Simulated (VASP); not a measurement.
# ZrSeS (P3m1) in VASP: a series of runs

The runs below take ZrSeS through single point, with r2SCAN+D4.

All numbers are computed with VASP 6.6.1; they aren't measurements. Logs are shortened: lines on timing, memory, paths and dates and some standing lists are left out, and cuts for length are marked.

### 1 The cell of the first run

Symmetry: P3m1, No. 156, trigonal system. The conventional cell has a = 3.799 Å, b = 3.799 Å, c = 6.317 Å, α = 90.00°, β = 90.00°, γ = 120.00°. Within 3.4 Å of Zr (site symmetry 3m) lie 3 S at 2.60 Å and 3 Se at 2.74 Å. Within 3.6 Å of Se (site symmetry 3m) lie 3 Zr at 2.74 Å. Within 3.4 Å of S (site symmetry 3m) lie 3 Zr at 2.60 Å.

### 2 Single point, r2SCAN+D4

File POSCAR:

```
ZrSeS
1.0
    3.7993720802      0.0000000000      0.0000000000
   -1.8996860401      3.2903526904      0.0000000000
    0.0000000000      0.0000000000      6.3168675273
Zr Se S
1 1 1
Direct
    0.6666666667      0.3333333333      0.0125100000
    0.3333333333      0.6666666667      0.7533780000
    0.0000000000      0.0000000000      0.2341120000
```

File INCAR.step1:

```
  PREC = Accurate
  ENCUT = 550
  ISMEAR = 0
  SIGMA = 0.01
  LREAL = F
  LASPH = T
  NELM = 120
  NBANDS = 19
  GGA = PE
  ALGO = Normal
  EDIFF = 1E-5
  LWAVE = T
  LCHARG = F
  GGA_COMPAT = F
```

File INCAR.step2:

```
  PREC = Accurate
  ENCUT = 550
  EDIFF = 1E-6
  ISMEAR = 0
  SIGMA = 0.01
  LREAL = F
  LASPH = T
  NELM = 120
  ALGO = Normal
  ISIF = 2
  LWAVE = F
  LCHARG = T
  METAGGA = R2SCAN
  LMIXTAU = T
  IVDW = 13
  VDW_S6 = 1.0
  VDW_S8 = 0.6018749
  VDW_A1 = 0.51559235
  VDW_A2 = 5.77342911
  LELF = T
  LVHAR = T
  NBANDS = 19
  ISTART = 1
  GGA_COMPAT = F
```

File KPOINTS:

```
Automatic mesh
0
Gamma
  6 6 4
```

Potentials or basis: VASP PAW PBE potentials, release 64 (Zr_sv, Se, S).

Command:

```console
cat potpaw_PBE.64/Zr_sv/POTCAR potpaw_PBE.64/Se/POTCAR potpaw_PBE.64/S/POTCAR > POTCAR
cp INCAR.step1 INCAR
mpirun -np 1 vasp_std > vasp.out
cp INCAR.step2 INCAR
mpirun -np 1 vasp_std > vasp.out
```

OUTCAR:

```text
PREC = Accurate
   ENCUT = 550
   EDIFF = 1E-6
   ISMEAR = 0
   LREAL = F
   LASPH = T
   NELM = 120
   ISIF = 2
   METAGGA = R2SCAN
   IVDW = 13
   ISTART = 1

 ion  position               nearest neighbor table
   1  0.667  0.333  0.013-   3 2.60   3 2.60   3 2.60   2 2.74   2 2.74   2 2.74
   2  0.333  0.667  0.753-   1 2.74   1 2.74   1 2.74
   3  0.000  0.000  0.234-   1 2.60   1 2.60   1 2.60

  LATTYP: Found a hexagonal cell.
 ALAT       =     3.7993720802
 C/A-ratio  =     1.6626082926

  Lattice vectors:

 A1 = (   3.7993720802,   0.0000000000,   0.0000000000)
 A2 = (  -1.8996860401,   3.2903526904,   0.0000000000)
 A3 = (   0.0000000000,   0.0000000000,   6.3168675273)

Analysis of symmetry for initial positions (statically):
=====================================================================
 Subroutine PRICEL returns:
 Original cell was already a primitive cell.

 Routine SETGRP: Setting up the symmetry group for a
 hexagonal supercell.

 Subroutine GETGRP returns: Found  6 space group operations
 (whereof  6 operations were pure point group operations)
 out of a pool of 24 trial point group operations.

The static configuration has the point symmetry C_3v.

Analysis of symmetry for dynamics (positions and initial velocities):
=====================================================================
 Subroutine PRICEL returns:
 Original cell was already a primitive cell.

 Routine SETGRP: Setting up the symmetry group for a
 hexagonal supercell.

 Subroutine GETGRP returns: Found  6 space group operations
 (whereof  6 operations were pure point group operations)
 out of a pool of 24 trial point group operations.

The dynamic configuration has the point symmetry C_3v.

 Subroutine INISYM returns: Found  6 space group operations
 (whereof  6 operations are pure point group operations),
 and found     1 'primitive' translations

----------------------------------------------------------------------------------------

                                     Primitive cell

  volume of cell :      78.9689

  direct lattice vectors                    reciprocal lattice vectors
     3.799372080  0.000000000  0.000000000     0.263201387  0.151959394  0.000000000
    -1.899686040  3.290352690  0.000000000     0.000000000  0.303918787  0.000000000
     0.000000000  0.000000000  6.316867527     0.000000000  0.000000000  0.158306312

  length of vectors
     3.799372080  3.799372037  6.316867527     0.303918784  0.303918787  0.158306312

  position of ions in fractional coordinates (direct lattice)
     0.666666667  0.333333333  0.012510000
     0.333333333  0.666666667  0.753378000
     0.000000000  0.000000000  0.234112000

  ion indices of the primitive-cell ions
   primitive index   ion index
                 1           1
                 2           2
                 3           3

----------------------------------------------------------------------------------------

 KPOINTS: Automatic mesh

Automatic generation of k-mesh.
 Grid dimensions read from file:
 generate k-points for:    6    6    4

 Generating k-lattice:

  Cartesian coordinates                     Fractional coordinates (reciprocal lattice)
     0.043866898  0.025326566  0.000000000     0.166666667  0.000000000  0.000000000
     0.000000000  0.050653131  0.000000000     0.000000000  0.166666667  0.000000000
     0.000000000  0.000000000  0.039576578     0.000000000  0.000000000  0.250000000

  Length of vectors
     0.050653131  0.050653131  0.039576578

  Shift w.r.t. Gamma in fractional coordinates (k-lattice)
     0.000000000  0.000000000  0.000000000

 Subroutine IBZKPT returns following result:
 ===========================================

 Found     24 irreducible k-points:

 Following reciprocal coordinates:
            Coordinates               Weight
  0.000000  0.000000  0.000000      1.000000
  0.166667  0.000000  0.000000      6.000000
  0.333333  0.000000  0.000000      6.000000
  0.500000  0.000000  0.000000      3.000000
  0.166667  0.166667  0.000000      6.000000
  0.333333  0.166667  0.000000     12.000000
[... 16 lines left out ...]
  0.333333  0.166667  0.500000     12.000000
  0.333333  0.333333  0.500000      2.000000
   k-points           NKPTS =     24   k-points in BZ     NKDIM =     24   number of bands    NBANDS=     19
   number of dos      NEDOS =    301   number of ions     NIONS =      3
   total plane-waves  NPLWV =  43200
   dimension x,y,z NGX =    30 NGY =   30 NGZ =   48
   dimension x,y,z NGXF=    60 NGYF=   60 NGZF=   96
   ions per type =               1   1   1
   NGX,Y,Z   is equivalent  to a cutoff of  13.13, 13.13, 12.63 a.u.
   NGXF,Y,Z  is equivalent  to a cutoff of  26.25, 26.25, 25.27 a.u.
 SYSTEM =  unknown system
   PREC   = accura    normal or accurate (medium, high low for compatibility)
   ISTART =      1    job   : 0-new  1-cont  2-samecut
   ICHARG =      0    charge: 1-file 2-atom 10-const
   ISPIN  =      1    spin polarized calculation?
   LNONCOLLINEAR =      F non collinear calculations
   LSORBIT =      F    spin-orbit coupling
   LASPH  =      T    aspherical Exc in radial PAW
   ENCUT  =  550.0 eV  40.42 Ry    6.36 a.u.   7.27  7.27 12.08*2*pi/ulx,y,z
   NELM   =    120;   NELMIN=  2; NELMDL=  0     # of ELM steps
   EDIFF  = 0.1E-05   stopping-criterion for ELM
   LREAL  =      F    real-space projection
   EDIFFG = 0.1E-04   stopping-criterion for IOM
   NSW    =      0    number of steps for IOM
   IBRION =     -1    ionic relax: 0-MD 1-quasi-New 2-CG
   NFREE  =      0    steps in history (QN), initial steepest desc. (CG)
   ISIF   =      2    stress and relaxation
   ISYM   =      2    0-nonsym 1-usesym 2-fastsym
   POTIM  = 0.5000    time-step for ionic-motion
   TEBEG  =    0.0;   TEEND  =   0.0 temperature during run
   PSTRESS=    0.0 pullay stress
   NELECT =      24.0000    total number of electrons
   NUPDOWN=      -1.0000    fix difference up-down
   EMIN   =  10.00;   EMAX   =-10.00  energy-range for DOS
   EFERMI =   0.00;   METHOD = LEGACY
   ISMEAR =     0;   SIGMA  =   0.01  broadening in eV -4-tet -1-fermi 0-gaus
   EFERMI_NEDOS =   21; number of points for ismear=-14 and -15
   IALGO  =     38    algorithm
   IMIX   =      4    mixing-type and parameters
     AMIX     =   0.40;   BMIX     =  1.00
     AMIX_MAG =   1.60;   BMIX_MAG =  1.00
  volume/ion in A,a.u.               =      26.32       177.64
  Fermi-wavevector in a.u.,A,eV,Ry     =   1.100677  2.079978 16.483321  1.211490
  Thomas-Fermi vector in A             =   2.237092
   LORBIT       =      0    0 simple, 1 ext, 2 COOP (PROOUT), +10 PAW based schemes
   METAGGA = R2SCAN    functional components
   LHFCALC =     F    Hartree Fock is set to
   AEXX    =    0.0000 exact exchange contribution
   IVDW    =    13    specifies the selected vdW correction
   LEPSILON=     F    determine dielectric tensor
   LRPA    =     F    only Hartree local field effects (RPA)
 non-spin polarized calculation
 Gauss-broadening in eV      SIGMA  =   0.01
  energy-cutoff  :      550.00
  volume of cell :       78.97
 maximum number of plane-waves:      2340
 NGX is ok and might be reduce to    30
   NGX = 15   NGY = 15   NGZ = 25

 number of electron      24.0000001 magnetization

 Free energy of the ion-electron system (eV)
  ---------------------------------------------------
  ext. energy  EPLUGINS =         0.00000000
  ---------------------------------------------------
  free energy    TOTEN  =       -50.09743538 eV

  energy without entropy =      -50.09743538  energy(sigma->0) =      -50.09743538

 E-fermi :   3.5708     XC(G=0):  -9.5845

 val. band max:        3.3916715333   @ k =   0.0000   0.0000   0.0000
 cond. band min:       4.4313582151   @ k =   0.5000   0.0000   0.5000
 fundamental gap:      1.0396866817
 Fermi energy:         3.5708484676

 k-point     1 :       0.0000    0.0000    0.0000
  band No.  band energies     occupation
      1     -47.7080      2.00000
      2     -25.0167      2.00000
      3     -24.9062      2.00000
      4     -24.9062      2.00000
      5      -9.8108      2.00000
      6      -8.6139      2.00000
[... 11 lines left out ...]
     18       8.9297      0.00000
     19       9.5672      0.00000

 k-point     2 :       0.1667    0.0000    0.0000
  band No.  band energies     occupation
      1     -47.7050      2.00000
      2     -25.0065      2.00000
      3     -24.9521      2.00000
      4     -24.9161      2.00000
      5      -9.5757      2.00000
      6      -8.6424      2.00000
[... 11 lines left out ...]
     18      10.0799      0.00000
     19      11.0196      0.00000

 k-point     3 :       0.3333    0.0000    0.0000
  band No.  band energies     occupation
      1     -47.6990      2.00000
      2     -25.0437      2.00000
      3     -24.9848      2.00000
      4     -24.9359      2.00000
      5      -9.0977      2.00000
      6      -8.6565      2.00000
[... 11 lines left out ...]
     18      10.8104      0.00000
     19      11.4940      0.00000

 k-point     4 :       0.5000    0.0000    0.0000
  band No.  band energies     occupation
      1     -47.6960      2.00000
      2     -25.0881      2.00000
      3     -24.9745      2.00000
      4     -24.9458      2.00000
      5      -8.9415      2.00000
      6      -8.5436      2.00000
[... 407 lines left out ...]
     18      11.6826      0.00000
     19      12.0907      0.00000

 k-point    23 :       0.3333    0.1667    0.5000
  band No.  band energies     occupation
      1     -47.6960      2.00000
      2     -25.0641      2.00000
      3     -24.9762      2.00000
      4     -24.9687      2.00000
      5      -8.9117      2.00000
      6      -8.5736      2.00000
[... 11 lines left out ...]
     18      10.5701      0.00000
     19      11.2778      0.00000

 k-point    24 :       0.3333    0.3333    0.5000
  band No.  band energies     occupation
      1     -47.6944      2.00000
      2     -25.0347      2.00000
      3     -25.0268      2.00000
      4     -24.9701      2.00000
      5      -8.8093      2.00000
      6      -8.5430      2.00000
[... 11 lines left out ...]
     18      11.6107      0.00000
     19      11.7563      0.00000

------------------------ aborting loop because EDIFF is reached ----------------------------------------

  DFT-D4 for vdW energy calculation

  Edisp (eV):   -0.28822

  FORCE on cell =-STRESS in cart. coord.  units (eV):
  Direction    XX          YY          ZZ          XY          YZ          ZX
  --------------------------------------------------------------------------------------
  -------------------------------------------------------------------------------------
  Total      -1.86352    -1.86352    -1.67794     0.00000     0.00000     0.00000
  in kB     -37.80840   -37.80840   -34.04332     0.00000     0.00000     0.00000
  external pressure =      -36.55 kB  Pullay stress =        0.00 kB

 VOLUME and BASIS-vectors are now :
 -----------------------------------------------------------------------------
  energy-cutoff  :      550.00
  volume of cell :       78.97
      direct lattice vectors                 reciprocal lattice vectors
     3.799372080  0.000000000  0.000000000     0.263201387  0.151959394  0.000000000
    -1.899686040  3.290352690  0.000000000     0.000000000  0.303918787  0.000000000
     0.000000000  0.000000000  6.316867527     0.000000000  0.000000000  0.158306312

 POSITION                                       TOTAL-FORCE (eV/Angst)
 -----------------------------------------------------------------------------------
      1.89969      1.09678      0.07902        -0.000000     -0.000000     -0.010274
     -0.00000      2.19357      4.75899         0.000000      0.000000      0.450981
      0.00000      0.00000      1.47885        -0.000000     -0.000000     -0.440707
 -----------------------------------------------------------------------------------
    total drift:                               -0.000000      0.000000      0.000175

  FREE ENERGIE OF THE ION-ELECTRON SYSTEM (eV)
  ---------------------------------------------------
  free  energy   TOTEN  =       -50.3856541513 eV

  energy  without entropy=      -50.3856541513  energy(sigma->0) =      -50.38565415
```

Wall time 5.2 min (1 thread of AMD EPYC 7R13, shared host); peak memory 0.21 GiB.

What came out:

| Item | Value |
| --- | --- |
| Free energy | -50.3857 eV |
| Pressure | -3.7 GPa |
| Largest force | 0.451 eV/Å |
| Band gap on the k mesh | 1.04 eV (least direct gap 1.58 eV) |
| Dispersion energy per atom | -0.096 eV |

Forces in eV/Å, atoms in the order of the input:
```
Zr   0.000  0.000 -0.010
Se   0.000  0.000  0.451
S    0.000  0.000 -0.441
```

Stress tensor (GPa, compression positive):
```
-3.78  0.00  0.00
 0.00 -3.78  0.00
 0.00  0.00 -3.40
```

Caveat: the cell stands under tension; the PAW data sets were made with another functional, which shifts forces and pressure a little.

(Part 1 of 3 ends here.)
